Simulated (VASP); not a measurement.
# TiOs (Pm-3m) in VASP: relaxation of cell and atoms with r2SCAN

Aim: the relaxation of cell and atoms of TiOs with r2SCAN.

Program: VASP 6.6.1. These are calculated values, not measurements. Logs are shortened: lines on timing, memory, paths and dates and some standing lists are left out, and cuts for length are marked.

## Step 1: The cell of the first run

It takes space group Pm-3m (No. 221, cubic). Conventional cell: a = 3.017 Å, b = 3.017 Å, c = 3.017 Å, α = 90.00°, β = 90.00°, γ = 90.00°. Ti (site symmetry m-3m) has 8 Os at 2.61 Å and 6 Ti at 3.02 Å within 3.4 Å. Within 3.4 Å of Os (site symmetry m-3m) lie 8 Ti at 2.61 Å and 6 Os at 3.02 Å.

## Step 2: Relaxation of cell and atoms, r2SCAN

File POSCAR:

```
TiOs
1.0
    3.0171252148      0.0000000000      0.0000000000
    0.0000000000      3.0171252148      0.0000000000
    0.0000000000      0.0000000000      3.0171252148
Ti Os
1 1
Direct
    0.5000000000      0.5000000000      0.5000000000
    0.0000000000      0.0000000000      0.0000000000
```

File INCAR.step1:

```
  PREC = Accurate
  ENCUT = 550
  ISMEAR = -1
  SIGMA = 0.05
  LREAL = False
  LASPH = True
  NELM = 120
  GGA = PE
  ALGO = Normal
  EDIFF = 1E-5
  LWAVE = True
  LCHARG = False
  GGA_COMPAT = False
  IBRION = 2
  ISIF = 3
  EDIFFG = -0.005
  NELMIN = 4
  NSW = 100
```

File INCAR.step2:

```
  PREC = Accurate
  ENCUT = 550
  EDIFF = 1E-7
  ISMEAR = -1
  SIGMA = 0.05
  LREAL = False
  LASPH = True
  NELM = 120
  ALGO = Normal
  ISIF = 3
  LWAVE = False
  LCHARG = False
  METAGGA = R2SCAN
  LMIXTAU = True
  IBRION = 2
  NSW = 100
  EDIFFG = -0.005
  ISTART = 1
  GGA_COMPAT = False
  NELMIN = 4
```

File KPOINTS:

```
regular mesh
0
Gamma
  11 11 11
```

Potentials or basis: VASP PAW PBE potentials, release 64 (Ti_sv, Os_sv_GW).

The run is started by

```console
$ cat potpaw_PBE.64/Ti_sv/POTCAR potpaw_PBE.64/Os_sv_GW/POTCAR > POTCAR
$ cp INCAR.step1 INCAR
$ mpirun -np 1 vasp_std > vasp.out
$ cp INCAR.step2 INCAR
$ mpirun -np 1 vasp_std > vasp.out
```

OUTCAR:

```text
PREC = Accurate
   ENCUT = 550
   EDIFF = 1E-7
   ISMEAR = -1
   LREAL = False
   LASPH = True
   NELM = 120
   ISIF = 3
   METAGGA = R2SCAN
   IBRION = 2
   NSW = 100
   EDIFFG = -0.005
   ISTART = 1
   NELMIN = 4

 ion  position               nearest neighbor table
   1  0.500  0.500  0.500-   2 2.61   2 2.61   2 2.61   2 2.61   2 2.61   2 2.61   2 2.61   2 2.61

   2  0.000  0.000  0.000-   1 2.61   1 2.61   1 2.61   1 2.61   1 2.61   1 2.61   1 2.61   1 2.61

  LATTYP: Found a simple cubic cell.
 ALAT       =     3.0171252148

  Lattice vectors:

 A1 = (   3.0171252148,   0.0000000000,   0.0000000000)
 A2 = (   0.0000000000,   3.0171252148,   0.0000000000)
 A3 = (   0.0000000000,   0.0000000000,   3.0171252148)

Analysis of symmetry for initial positions (statically):
=====================================================================
 Subroutine PRICEL returns:
 Original cell was already a primitive cell.

 Routine SETGRP: Setting up the symmetry group for a
 simple cubic supercell.

 Subroutine GETGRP returns: Found 48 space group operations
 (whereof 48 operations were pure point group operations)
 out of a pool of 48 trial point group operations.

The static configuration has the point symmetry O_h .

Analysis of symmetry for dynamics (positions and initial velocities):
=====================================================================
 Subroutine PRICEL returns:
 Original cell was already a primitive cell.

 Routine SETGRP: Setting up the symmetry group for a
 simple cubic supercell.

 Subroutine GETGRP returns: Found 48 space group operations
 (whereof 48 operations were pure point group operations)
 out of a pool of 48 trial point group operations.

The dynamic configuration has the point symmetry O_h .

 Subroutine INISYM returns: Found 48 space group operations
 (whereof 48 operations are pure point group operations),
 and found     1 'primitive' translations

----------------------------------------------------------------------------------------

                                     Primitive cell

  volume of cell :      27.4650

  direct lattice vectors                    reciprocal lattice vectors
     3.017125215  0.000000000  0.000000000     0.331441332  0.000000000  0.000000000
     0.000000000  3.017125215  0.000000000     0.000000000  0.331441332  0.000000000
     0.000000000  0.000000000  3.017125215     0.000000000  0.000000000  0.331441332

  length of vectors
     3.017125215  3.017125215  3.017125215     0.331441332  0.331441332  0.331441332

  position of ions in fractional coordinates (direct lattice)
     0.500000000  0.500000000  0.500000000
     0.000000000  0.000000000  0.000000000

  ion indices of the primitive-cell ions
   primitive index   ion index
                 1           1
                 2           2

----------------------------------------------------------------------------------------

 KPOINTS: regular mesh

Automatic generation of k-mesh.
 Grid dimensions read from file:
 generate k-points for:   11   11   11

 Generating k-lattice:

  Cartesian coordinates                     Fractional coordinates (reciprocal lattice)
     0.030131030  0.000000000  0.000000000     0.090909091  0.000000000  0.000000000
     0.000000000  0.030131030  0.000000000     0.000000000  0.090909091  0.000000000
     0.000000000  0.000000000  0.030131030     0.000000000  0.000000000  0.090909091

  Length of vectors
     0.030131030  0.030131030  0.030131030

  Shift w.r.t. Gamma in fractional coordinates (k-lattice)
     0.000000000  0.000000000  0.000000000

 Subroutine IBZKPT returns following result:
 ===========================================

 Found     56 irreducible k-points:

 Following reciprocal coordinates:
            Coordinates               Weight
  0.000000  0.000000  0.000000      1.000000
  0.090909  0.000000  0.000000      6.000000
  0.181818  0.000000  0.000000      6.000000
  0.272727  0.000000  0.000000      6.000000
  0.363636  0.000000  0.000000      6.000000
  0.454545  0.000000  0.000000      6.000000
[... 16 lines left out ...]
  0.181818  0.090909  0.090909     24.000000
  0.272727  0.090909  0.090909     24.000000
 [... further k-points ...]
   k-points           NKPTS =     56   k-points in BZ     NKDIM =     56   number of bands    NBANDS=     18
   number of dos      NEDOS =    301   number of ions     NIONS =      2
   total plane-waves  NPLWV =  13824
   dimension x,y,z NGX =    24 NGY =   24 NGZ =   24
   dimension x,y,z NGXF=    48 NGYF=   48 NGZF=   48
   ions per type =               1   1
   NGX,Y,Z   is equivalent  to a cutoff of  13.22, 13.22, 13.22 a.u.
   NGXF,Y,Z  is equivalent  to a cutoff of  26.45, 26.45, 26.45 a.u.
 SYSTEM =  unknown system
   PREC   = accura    normal or accurate (medium, high low for compatibility)
   ISTART =      1    job   : 0-new  1-cont  2-samecut
   ICHARG =      0    charge: 1-file 2-atom 10-const
   ISPIN  =      1    spin polarized calculation?
   LNONCOLLINEAR =      F non collinear calculations
   LSORBIT =      F    spin-orbit coupling
   LASPH  =      T    aspherical Exc in radial PAW
   ENCUT  =  550.0 eV  40.42 Ry    6.36 a.u.   5.77  5.77  5.77*2*pi/ulx,y,z
   NELM   =    120;   NELMIN=  4; NELMDL=  0     # of ELM steps
   EDIFF  = 0.1E-06   stopping-criterion for ELM
   LREAL  =      F    real-space projection
   EDIFFG = -.5E-02   stopping-criterion for IOM
   NSW    =    100    number of steps for IOM
   IBRION =      2    ionic relax: 0-MD 1-quasi-New 2-CG
   NFREE  =      1    steps in history (QN), initial steepest desc. (CG)
   ISIF   =      3    stress and relaxation
   ISYM   =      2    0-nonsym 1-usesym 2-fastsym
   POTIM  = 0.5000    time-step for ionic-motion
   TEBEG  =    0.0;   TEEND  =   0.0 temperature during run
   PSTRESS=    0.0 pullay stress
   NELECT =      28.0000    total number of electrons
   NUPDOWN=      -1.0000    fix difference up-down
   EMIN   =  10.00;   EMAX   =-10.00  energy-range for DOS
   EFERMI =   0.00;   METHOD = LEGACY
   ISMEAR =    -1;   SIGMA  =   0.05  broadening in eV -4-tet -1-fermi 0-gaus
   EFERMI_NEDOS =   21; number of points for ismear=-14 and -15
   IALGO  =     38    algorithm
   IMIX   =      4    mixing-type and parameters
     AMIX     =   0.40;   BMIX     =  1.00
     AMIX_MAG =   1.60;   BMIX_MAG =  1.00
  volume/ion in A,a.u.               =      13.73        92.67
  Fermi-wavevector in a.u.,A,eV,Ry     =   1.647660  3.113625 36.936856  2.714782
  Thomas-Fermi vector in A             =   2.737081
   LORBIT       =      0    0 simple, 1 ext, 2 COOP (PROOUT), +10 PAW based schemes
   METAGGA = R2SCAN    functional components
   LHFCALC =     F    Hartree Fock is set to
   AEXX    =    0.0000 exact exchange contribution
   IVDW    =     0    specifies the selected vdW correction
   LEPSILON=     F    determine dielectric tensor
   LRPA    =     F    only Hartree local field effects (RPA)
 conjugate gradient relaxation of ions
 non-spin polarized calculation
  energy-cutoff  :      550.00
  volume of cell :       27.47
 maximum number of plane-waves:       816
 NGX is ok and might be reduce to    24
   NGX = 11   NGY = 11   NGZ = 11

--------------------------------------- Ionic step        1  -------------------------------------------

 number of electron      28.0000003 magnetization

 Free energy of the ion-electron system (eV)
  ---------------------------------------------------
  ext. energy  EPLUGINS =         0.00000000
  ---------------------------------------------------
  free energy    TOTEN  =       -68.54635707 eV

  energy without entropy =      -68.54270518  energy(sigma->0) =      -68.54453112

------------------------ aborting loop because EDIFF is reached ----------------------------------------

  FORCE on cell =-STRESS in cart. coord.  units (eV):
  Direction    XX          YY          ZZ          XY          YZ          ZX
  --------------------------------------------------------------------------------------
  -------------------------------------------------------------------------------------
  Total        3.1616089      3.1616089      3.1616089      0.0000000     -0.0000000      0.0000000
  in kB      184.4330398    184.4330398    184.4330398      0.0000000     -0.0000000      0.0000000
  external PRESSURE =     184.4330398 kB  Pullay stress =       0.0000000 kB
[... 21 lines left out ...]
  energy  without entropy=      -68.5427051770  energy(sigma->0) =      -68.54453112

--------------------------------------- Ionic step        2  -------------------------------------------

 number of electron      28.0000006 magnetization

 E-fermi :   9.1945     XC(G=0): -13.5691

 val. band max:        9.1645109183   @ k =   0.4545   0.0909   0.0000
 cond. band min:       9.1983442902   @ k =   0.4545   0.4545   0.0000
 fundamental gap:      0.0338333719
 Fermi energy:         9.1944808223

 k-point     1 :       0.0000    0.0000    0.0000
  band No.  band energies     occupation
      1     -78.7050      2.00000
      2     -50.5888      2.00000
      3     -37.4162      2.00000
      4     -37.4162      2.00000
      5     -37.4162      2.00000
      6     -25.6760      2.00000
[... 10 lines left out ...]
     17      12.2116      0.00000
     18      12.2116      0.00000
[... 466 lines left out ...]
      2     -50.5819      2.00000
      3     -37.4639      2.00000
      4     -37.4174      2.00000
      5     -37.4173      2.00000
      6     -25.7526      2.00000
[... 10 lines left out ...]
     17      10.6825      0.00000
     18      11.1824      0.00000

 [... further k-points ...]

------------------------ aborting loop because EDIFF is reached ----------------------------------------

  FORCE on cell =-STRESS in cart. coord.  units (eV):
  Direction    XX          YY          ZZ          XY          YZ          ZX
  --------------------------------------------------------------------------------------
  -------------------------------------------------------------------------------------
  Total       -6.4909379     -6.4909379     -6.4909379     -0.0000000      0.0000000     -0.0000000
  in kB     -303.7272551   -303.7272551   -303.7272551     -0.0000000      0.0000000     -0.0000000
  external PRESSURE =    -303.7272551 kB  Pullay stress =       0.0000000 kB
[... 53 lines left out ...]
  FREE ENERGIE OF THE ION-ELECTRON SYSTEM (eV)
  ---------------------------------------------------
  free  energy   TOTEN  =       -68.6395764791 eV

  energy  without entropy=      -68.6358135269  energy(sigma->0) =      -68.63769500

[... ionic steps 4 to 13 ...]

--------------------------------------- Ionic step       14  -------------------------------------------

 number of electron      28.0000004 magnetization

------------------------ aborting loop because EDIFF is reached ----------------------------------------

  FORCE on cell =-STRESS in cart. coord.  units (eV):
  Direction    XX          YY          ZZ          XY          YZ          ZX
  --------------------------------------------------------------------------------------
  -------------------------------------------------------------------------------------
  Total        0.0300163      0.0300163      0.0300163      0.0000000     -0.0000000      0.0000000
  in kB        1.6490515      1.6490515      1.6490515      0.0000000     -0.0000000      0.0000000
  external PRESSURE =       1.6490515 kB  Pullay stress =       0.0000000 kB
[... 57 lines left out ...]
  energy  without entropy=      -68.6361245377  energy(sigma->0) =      -68.63801049

--------------------------------------- Ionic step       16  -------------------------------------------

 number of electron      28.0000003 magnetization

 Free energy of the ion-electron system (eV)
  ---------------------------------------------------
  ext. energy  EPLUGINS =         0.00000000
  ---------------------------------------------------
  free energy    TOTEN  =       -68.63989975 eV

  energy without entropy =      -68.63612841  energy(sigma->0) =      -68.63801408

 E-fermi :  11.4756     XC(G=0): -14.5593

 val. band max:       11.3960058976   @ k =   0.4545   0.4545   0.0909
 cond. band min:      11.5032012942   @ k =   0.4545   0.0909   0.0909
 fundamental gap:      0.1071953966
 Fermi energy:        11.4755563914

 k-point     1 :       0.0000    0.0000    0.0000
  band No.  band energies     occupation
      1     -76.5594      2.00000
      2     -47.9457      2.00000
      3     -35.2830      2.00000
      4     -35.2830      2.00000
      5     -35.2830      2.00000
      6     -23.0305      2.00000
[... 10 lines left out ...]
     17      15.2492      0.00000
     18      15.2492      0.00000
[... 466 lines left out ...]
      2     -47.9324      2.00000
      3     -35.3701      2.00000
      4     -35.2839      2.00000
      5     -35.2835      2.00000
      6     -23.1767      2.00000
[... 10 lines left out ...]
     17      13.2646      0.00000
     18      13.8816      0.00000

 [... further k-points ...]

------------------------ aborting loop because EDIFF is reached ----------------------------------------

  FORCE on cell =-STRESS in cart. coord.  units (eV):
  Direction    XX          YY          ZZ          XY          YZ          ZX
  --------------------------------------------------------------------------------------
  -------------------------------------------------------------------------------------
  Total        0.0062805      0.0062805      0.0062805      0.0000000      0.0000000      0.0000000
  in kB        0.3448718      0.3448718      0.3448718      0.0000000      0.0000000      0.0000000
  external PRESSURE =       0.3448718 kB  Pullay stress =       0.0000000 kB
[... 17 lines left out ...]
  FREE ENERGIE OF THE ION-ELECTRON SYSTEM (eV)
  ---------------------------------------------------
  free  energy   TOTEN  =       -68.6398997521 eV

  energy  without entropy=      -68.6361284058  energy(sigma->0) =      -68.63801408

 reached required accuracy - stopping structural energy minimisation
```

Wall time 15 min (1 thread of Intel Xeon Platinum 8488C (Sapphire Rapids), shared host); peak memory 0.18 GiB.

What came out:

| Item | Value |
| --- | --- |
| Free energy | -68.6399 eV |
| Relaxed volume | 14.59 Å³/atom |
| Relaxed cell | a = 3.079 Å, b = 3.079 Å, c = 3.079 Å, α = 90.00°, β = 90.00°, γ = 90.00° |
| Space group after relaxing (to 0.1 Å) | Pm-3m (No. 221) |
| Energy gained by relaxing | 46.8 meV/atom |
| Ionic steps | 16 |
| Pressure after relaxing | 0.0 GPa |
| Band gap on the k mesh | zero (bands 14 and 15 overlap by 0.62 eV) |

Step by step:
```
step  energy change (eV)  largest force (eV/Å)  pressure (GPa)  volume (Å³)
   1              0.0000                0.0000           18.44        27.47
   2              0.4607                0.0000          -30.37        34.24
   3             -0.0932                0.0000           -0.94        29.28
   4             -0.0935                0.0000           -0.11        29.19
   5             -0.0935                0.0000            0.23        29.15
   6             -0.0935                0.0000            0.24        29.16
   7             -0.0935                0.0000            0.21        29.16
   8             -0.0935                0.0000            0.20        29.16
   9             -0.0935                0.0000            0.20        29.16
  10             -0.0935                0.0000            0.20        29.16
  11             -0.0935                0.0000            0.20        29.16
  12             -0.0935                0.0000            0.20        29.16
  13             -0.0935                0.0000            0.19        29.16
  14             -0.0935                0.0000            0.16        29.16
  15             -0.0935                0.0000            0.13        29.17
  16             -0.0935                0.0000            0.03        29.18
```

Final structure:
```
Ti Os
1.0
     3.07857    0.00000    0.00000
     0.00000    3.07857    0.00000
     0.00000    0.00000    3.07857
Ti Os
1 1
Direct
  0.50000 0.50000 0.50000
  0.00000 0.00000 0.00000
```

Caveat: the PAW data sets were made with another functional, which shifts forces and pressure a little; spin-orbit coupling is left out, which moves the levels of the heavy elements.
